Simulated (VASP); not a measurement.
# HfRh3 in VASP: notebook, part 2 of 2

VASP 6.6.1. The steps go on from the part before.

## 4. Single point, r2SCAN

POSCAR reads:

```
HfRh3
1.0
    3.9110000000      0.0000000000      0.0000000000
    0.0000000000      3.9110000000      0.0000000000
    0.0000000000      0.0000000000      3.9110000000
Hf Rh
1 3
Direct
    0.0000000000      0.0000000000      0.0000000000
    0.0000000000      0.5000000000      0.5000000000
    0.5000000000     -0.0063922271      0.5000000000
    0.5000000000      0.5000000000      0.0000000000
```

INCAR.step1 reads:

```
SYSTEM = HfRh3
PREC = Accurate
ENCUT = 520
ISMEAR = 1
SIGMA = 0.1
LREAL = .FALSE.
LASPH = .TRUE.
NELM = 80
NBANDS = 36
GGA = PE
ALGO = Normal
EDIFF = 1E-4
LWAVE = .TRUE.
LCHARG = .FALSE.
```

INCAR.step2 reads:

```
SYSTEM = HfRh3
PREC = Accurate
ENCUT = 520
EDIFF = 1E-6
ISMEAR = 1
SIGMA = 0.1
LREAL = .FALSE.
LASPH = .TRUE.
NELM = 80
ALGO = Normal
ISIF = 2
LWAVE = .FALSE.
LCHARG = .FALSE.
METAGGA = R2SCAN
LMIXTAU = .TRUE.
NBANDS = 36
ISTART = 1
```

KPOINTS reads:

```
Automatic mesh
0
G
  6 6 6
  0 0 0
```

Potentials or basis: VASP PAW PBE potentials, release 64 (Hf_pv, Rh_pv).

Started as:

```console
$ cat potpaw_PBE.64/Hf_pv/POTCAR potpaw_PBE.64/Rh_pv/POTCAR > POTCAR
$ cp INCAR.step1 INCAR
$ mpirun -np 1 vasp_std > vasp.out
$ cp INCAR.step2 INCAR
$ mpirun -np 1 vasp_std > vasp.out
```

OUTCAR:

```text
SYSTEM = HfRh3
   PREC = Accurate
   ENCUT = 520
   EDIFF = 1E-6
   ISMEAR = 1
   LREAL = .FALSE.
   LASPH = .TRUE.
   NELM = 80
   ISIF = 2
   METAGGA = R2SCAN
   ISTART = 1

 ion  position               nearest neighbor table
   1  0.000  0.000  0.000-   2 2.77   4 2.77   2 2.77   2 2.77   4 2.77   2 2.77   4 2.77   4 2.77
                             3 2.77   3 2.77   3 2.77   3 2.77
   2  0.000  0.500  0.500-   3 2.75   3 2.75   4 2.77   1 2.77   4 2.77   1 2.77   1 2.77   1 2.77
                             4 2.77   4 2.77   3 2.78   3 2.78
   3  0.500  0.994  0.500-   2 2.75   4 2.75   4 2.75   2 2.75   1 2.77   1 2.77   1 2.77   1 2.77
                             2 2.78   4 2.78   2 2.78   4 2.78
   4  0.500  0.500  0.000-   3 2.75   3 2.75   1 2.77   2 2.77   2 2.77   1 2.77   1 2.77   2 2.77
                             2 2.77   1 2.77   3 2.78   3 2.78

  LATTYP: Found a simple cubic cell.
 ALAT       =     3.9110000000

  Lattice vectors:

 A1 = (   3.9110000000,   0.0000000000,   0.0000000000)
 A2 = (   0.0000000000,   3.9110000000,   0.0000000000)
 A3 = (   0.0000000000,   0.0000000000,   3.9110000000)

Analysis of symmetry for initial positions (statically):
[... 178 lines left out ...]
 E-fermi :   9.6171     XC(G=0): -14.5665

 val. band max:        9.6080871750   @ k =   0.3333   0.0000   0.3333
 cond. band min:       9.6199541059   @ k =   0.5000   0.3333   0.3333
 fundamental gap:      0.0118669309
 Fermi energy:         9.6171043642

 k-point     1 :       0.0000    0.0000    0.0000
  band No.  band energies     occupation
      1     -38.1636      2.00000
      2     -38.1636      2.00000
      3     -38.1636      2.00000
      4     -37.9328      2.00000
      5     -37.9327      2.00000
      6     -37.9327      2.00000
[... 925 lines left out ...]
     35      17.8477      0.00000
     36      17.9681      0.00000

 [... further k-points ...]

------------------------ aborting loop because EDIFF is reached ----------------------------------------

  FORCE on cell =-STRESS in cart. coord.  units (eV):
  Direction    XX          YY          ZZ          XY          YZ          ZX
  --------------------------------------------------------------------------------------
  -------------------------------------------------------------------------------------
  Total        0.1734870      0.1724084      0.1734870      0.0000000      0.0000000      0.0000000
  in kB        4.6463728      4.6174859      4.6463728      0.0000000      0.0000000      0.0000000
  external PRESSURE =       4.6367439 kB  Pullay stress =       0.0000000 kB

 VOLUME and BASIS-vectors are now :
 -----------------------------------------------------------------------------
  energy-cutoff  :      520.00
  volume of cell :       59.82
      direct lattice vectors                 reciprocal lattice vectors
     3.911000000  0.000000000  0.000000000     0.255689082  0.000000000  0.000000000
     0.000000000  3.911000000  0.000000000     0.000000000  0.255689082  0.000000000
     0.000000000  0.000000000  3.911000000     0.000000000  0.000000000  0.255689082

 POSITION                                       TOTAL-FORCE (eV/Angst)
 -----------------------------------------------------------------------------------
      0.00000      0.00000      0.00000         0.000000      0.004313      0.000000
      0.00000      1.95550      1.95550         0.000000     -0.115818      0.000000
      1.95550      3.88600      1.95550         0.000000      0.227323     -0.000000
      1.95550      1.95550      0.00000         0.000000     -0.115818      0.000000
 -----------------------------------------------------------------------------------
    total drift:                                0.000000     -0.000010     -0.000002

  FREE ENERGIE OF THE ION-ELECTRON SYSTEM (eV)
  ---------------------------------------------------
  free  energy   TOTEN  =      -120.7550470870 eV

  energy  without entropy=     -120.7532391747  energy(sigma->0) =     -120.75444445
```

It took 2.3 min on 1 thread of Intel Xeon 6975P-C (Granite Rapids), shared host; peak memory 0.21 GiB.

What came out:

| Item | Value |
| --- | --- |
| Free energy | -120.7550 eV |
| Pressure | 0.5 GPa |
| Largest force | 0.227 eV/Å |
| Band gap on the k mesh | zero (an odd number of electrons rules out a gap without spin polarisation) |

Forces in eV/Å, atoms in the order of the input:
```
Hf   0.000  0.004  0.000
Rh   0.000 -0.116  0.000
Rh   0.000  0.227  0.000
Rh   0.000 -0.116  0.000
```

Caveat: the PAW data sets were made with another functional, which shifts forces and pressure a little; spin-orbit coupling is left out, which moves the levels of the heavy elements.

## 5. Single point, r2SCAN

Changes to POSCAR since step 4:

```diff
@@ -10,3 +10,3 @@
     0.0000000000      0.5000000000      0.5000000000
-    0.5000000000     -0.0063922271      0.5000000000
+    0.5000000000      0.0063922271      0.5000000000
     0.5000000000      0.5000000000      0.0000000000
```

INCAR.step1 reads:

```
SYSTEM = HfRh3
  PREC = Accurate
  ENCUT = 520
  ISMEAR = 1
  SIGMA = 0.1
  LREAL = .FALSE.
  LASPH = .TRUE.
  NELM = 100
  NBANDS = 36
  GGA = PE
  ALGO = Normal
  EDIFF = 1E-4
  LWAVE = .TRUE.
  LCHARG = .FALSE.
```

INCAR.step2 reads:

```
SYSTEM = HfRh3
  PREC = Accurate
  ENCUT = 520
  EDIFF = 1E-6
  ISMEAR = 1
  SIGMA = 0.1
  LREAL = .FALSE.
  LASPH = .TRUE.
  NELM = 100
  ALGO = Normal
  ISIF = 2
  LWAVE = .FALSE.
  LCHARG = .FALSE.
  METAGGA = R2SCAN
  LMIXTAU = .TRUE.
  NBANDS = 36
  ISTART = 1
```

KPOINTS reads:

```
regular mesh
0
G
  6 6 6
  0 0 0
```

Potentials or basis: VASP PAW PBE potentials, release 64 (Hf_pv, Rh_pv).

Started as:

```console
$ cat potpaw_PBE.64/Hf_pv/POTCAR potpaw_PBE.64/Rh_pv/POTCAR > POTCAR
$ cp INCAR.step1 INCAR
$ mpirun -np 1 vasp_std > vasp.out
$ cp INCAR.step2 INCAR
$ mpirun -np 1 vasp_std > vasp.out
```

OUTCAR:

```text
SYSTEM = HfRh3
   PREC = Accurate
   ENCUT = 520
   EDIFF = 1E-6
   ISMEAR = 1
   LREAL = .FALSE.
   LASPH = .TRUE.
   NELM = 100
   ISIF = 2
   METAGGA = R2SCAN
   ISTART = 1

 ion  position               nearest neighbor table
   1  0.000  0.000  0.000-   2 2.77   4 2.77   2 2.77   2 2.77   4 2.77   2 2.77   4 2.77   4 2.77
                             3 2.77   3 2.77   3 2.77   3 2.77
   2  0.000  0.500  0.500-   3 2.75   3 2.75   4 2.77   1 2.77   4 2.77   1 2.77   1 2.77   1 2.77
                             4 2.77   4 2.77   3 2.78   3 2.78
   3  0.500  0.006  0.500-   2 2.75   4 2.75   4 2.75   2 2.75   1 2.77   1 2.77   1 2.77   1 2.77
                             2 2.78   4 2.78   4 2.78   2 2.78
   4  0.500  0.500  0.000-   3 2.75   3 2.75   1 2.77   2 2.77   2 2.77   1 2.77   1 2.77   2 2.77
                             2 2.77   1 2.77   3 2.78   3 2.78

  LATTYP: Found a simple cubic cell.
 ALAT       =     3.9110000000

  Lattice vectors:

 A1 = (   3.9110000000,   0.0000000000,   0.0000000000)
 A2 = (   0.0000000000,   3.9110000000,   0.0000000000)
 A3 = (   0.0000000000,   0.0000000000,   3.9110000000)

Analysis of symmetry for initial positions (statically):
[... 178 lines left out ...]
 E-fermi :   9.6171     XC(G=0): -14.5665

 val. band max:        9.6080868426   @ k =   0.3333   0.0000   0.3333
 cond. band min:       9.6199541449   @ k =   0.5000   0.3333   0.3333
 fundamental gap:      0.0118673023
 Fermi energy:         9.6171043057

 k-point     1 :       0.0000    0.0000    0.0000
  band No.  band energies     occupation
      1     -38.1636      2.00000
      2     -38.1636      2.00000
      3     -38.1636      2.00000
      4     -37.9328      2.00000
      5     -37.9327      2.00000
      6     -37.9327      2.00000
[... 925 lines left out ...]
     35      17.8477      0.00000
     36      17.9681      0.00000

 [... further k-points ...]

------------------------ aborting loop because EDIFF is reached ----------------------------------------

  FORCE on cell =-STRESS in cart. coord.  units (eV):
  Direction    XX          YY          ZZ          XY          YZ          ZX
  --------------------------------------------------------------------------------------
  -------------------------------------------------------------------------------------
  Total        0.1735113      0.1724260      0.1735113      0.0000000      0.0000000     -0.0000000
  in kB        4.6470242      4.6179569      4.6470242      0.0000000      0.0000000     -0.0000000
  external PRESSURE =       4.6373351 kB  Pullay stress =       0.0000000 kB

 VOLUME and BASIS-vectors are now :
 -----------------------------------------------------------------------------
  energy-cutoff  :      520.00
  volume of cell :       59.82
      direct lattice vectors                 reciprocal lattice vectors
     3.911000000  0.000000000  0.000000000     0.255689082  0.000000000  0.000000000
     0.000000000  3.911000000  0.000000000     0.000000000  0.255689082  0.000000000
     0.000000000  0.000000000  3.911000000     0.000000000  0.000000000  0.255689082

 POSITION                                       TOTAL-FORCE (eV/Angst)
 -----------------------------------------------------------------------------------
      0.00000      0.00000      0.00000        -0.000000     -0.004312      0.000000
      0.00000      1.95550      1.95550        -0.000000      0.115817      0.000000
      1.95550      0.02500      1.95550         0.000000     -0.227322     -0.000000
      1.95550      1.95550      0.00000        -0.000000      0.115817      0.000000
 -----------------------------------------------------------------------------------
    total drift:                                0.000000      0.000005      0.000002

  FREE ENERGIE OF THE ION-ELECTRON SYSTEM (eV)
  ---------------------------------------------------
  free  energy   TOTEN  =      -120.7550470842 eV

  energy  without entropy=     -120.7532391860  energy(sigma->0) =     -120.75444445
```

OSZICAR.step1:

```text
N       E                     dE             d eps       ncg     rms          rms(c)
DAV:   1     0.608621934938E+03    0.60862E+03   -0.32846E+04  2920   0.168E+03
DAV:   2    -0.133498782716E+02   -0.62197E+03   -0.60632E+03  3000   0.522E+02
DAV:   3    -0.360578912312E+02   -0.22708E+02   -0.22146E+02  3224   0.101E+02
DAV:   4    -0.363591222702E+02   -0.30123E+00   -0.30076E+00  3048   0.115E+01
DAV:   5    -0.363630911440E+02   -0.39689E-02   -0.39687E-02  3136   0.134E+00    0.633E+01
DAV:   6    -0.350681906307E+02    0.12949E+01   -0.59716E+00  2952   0.169E+01    0.284E+01
DAV:   7    -0.351487870475E+02   -0.80596E-01   -0.38753E+00  3028   0.104E+01    0.224E+01
DAV:   8    -0.346433511235E+02    0.50544E+00   -0.18594E+00  3152   0.877E+00    0.395E+00
DAV:   9    -0.346439994248E+02   -0.64830E-03   -0.90028E-02  3076   0.283E+00    0.230E+00
DAV:  10    -0.346371594404E+02    0.68400E-02   -0.37139E-02  3112   0.221E+00    0.137E+00
DAV:  11    -0.346360098599E+02    0.11496E-02   -0.37821E-03  3152   0.673E-01    0.247E-01
DAV:  12    -0.346360189086E+02   -0.90487E-05   -0.30958E-04  2356   0.117E-01
   1 F= -.34636019E+02 E0= -.34635115E+02  d E =-.271262E-02
```

It took 2.3 min on 1 thread of Intel Xeon 6975P-C (Granite Rapids), shared host; peak memory 0.21 GiB.

Results:

| Item | Value |
| --- | --- |
| Free energy | -120.7550 eV |
| Pressure | 0.5 GPa |
| Largest force | 0.227 eV/Å |
| Band gap on the k mesh | zero (an odd number of electrons rules out a gap without spin polarisation) |

Forces on the atoms (eV/Å):
```
Hf   0.000 -0.004  0.000
Rh   0.000  0.116  0.000
Rh   0.000 -0.227  0.000
Rh   0.000  0.116  0.000
```

Caveat: the PAW data sets were made with another functional, which shifts forces and pressure a little; spin-orbit coupling is left out, which moves the levels of the heavy elements.

## 6. Single point, r2SCAN

Changes to POSCAR since step 5:

```diff
@@ -10,3 +10,3 @@
     0.0000000000      0.5000000000      0.5000000000
-    0.5000000000      0.0063922271      0.5000000000
+    0.5000000000      0.0127844541      0.5000000000
     0.5000000000      0.5000000000      0.0000000000
```

INCAR.step1 reads:

```
SYSTEM = HfRh3
  ALGO = Normal
  EDIFF = 1E-4
  ENCUT = 520
  GGA = PE
  ISMEAR = 1
  LASPH = .True.
  LCHARG = .False.
  LREAL = .False.
  LWAVE = .True.
  NBANDS = 36
  NELM = 80
  PREC = Accurate
  SIGMA = 0.1
```

INCAR.step2 reads:

```
SYSTEM = HfRh3
  ALGO = Normal
  EDIFF = 1E-7
  ENCUT = 520
  ISIF = 2
  ISMEAR = 1
  ISTART = 1
  LASPH = .True.
  LCHARG = .False.
  LMIXTAU = .True.
  LREAL = .False.
  LWAVE = .False.
  METAGGA = R2SCAN
  NBANDS = 36
  NELM = 80
  PREC = Accurate
  SIGMA = 0.1
```

KPOINTS reads:

```
k-points
0
Gamma
  6 6 6
  0 0 0
```

Potentials or basis: VASP PAW PBE potentials, release 64 (Hf_pv, Rh_pv).

Started as:

```console
$ cat potpaw_PBE.64/Hf_pv/POTCAR potpaw_PBE.64/Rh_pv/POTCAR > POTCAR
$ cp INCAR.step1 INCAR
$ mpirun -np 1 vasp_std > vasp.out
$ cp INCAR.step2 INCAR
$ mpirun -np 1 vasp_std > vasp.out
```

Run time: 2.5 min. Hardware: 1 thread of Intel Xeon 6975P-C (Granite Rapids), shared host; peak memory 0.21 GiB.

It converged, with:

```yaml
Free_energy: -120.7465 eV
Pressure: 0.6 GPa
Largest_force: 0.455 eV/Å
Band_gap_on_the_k_mesh: zero (an odd number of electrons rules out a gap without spin polarisation)
```

Forces on the atoms (eV/Å):
```
Hf   0.000 -0.009  0.000
Rh   0.000  0.232  0.000
Rh   0.000 -0.455  0.000
Rh   0.000  0.232  0.000
```

Levels at points of the mesh, in eV from the Fermi level:
```csv
k point,band 26,band 27,band 28,band 29,band 30,band 31
"(0.00, 0.00, 0.00)",1.19,1.19,1.20,3.81,3.82,3.82
"(0.50, 0.00, 0.00)",-1.12,-1.08,-0.09,1.18,2.10,2.11
"(0.00, 0.50, 0.00)",-1.19,-1.09,-0.08,1.20,2.09,2.09
"(0.50, 0.50, 0.00)",-1.56,-1.44,-1.04,-0.73,2.88,2.89
"(0.50, 0.00, 0.50)",-1.57,-1.44,-1.04,-0.70,2.87,2.87
"(0.50, 0.50, 0.50)",0.75,0.77,1.02,1.39,1.39,1.39
```

Caveat: the PAW data sets were made with another functional, which shifts forces and pressure a little; spin-orbit coupling is left out, which moves the levels of the heavy elements.

## 7. Summary

```csv
cell,gap on the mesh (eV),pressure (GPa),largest force (eV/Å)
"as given, atomic positions A",none,0.5,-
"as given, atomic positions B",none,0.6,0.45
"as given, atomic positions C",none,0.5,0.23
```

Alike in all rows: task single point; level r2SCAN; potentials or basis VASP PAW PBE potentials, release 64 (Hf_pv, Rh_pv); no spin polarisation; k mesh 6 × 6 × 6; cutoff (eV) 520; smearing methfessel-paxton 0.1 eV.

Caveats: the PAW data sets were made with another functional, which shifts forces and pressure a little; spin-orbit coupling is left out, which moves the levels of the heavy elements.

Absolute energies hang on the potentials; compare differences alone.

The gap in the log of VASP goes by the Fermi energy; the results here count the filled bands.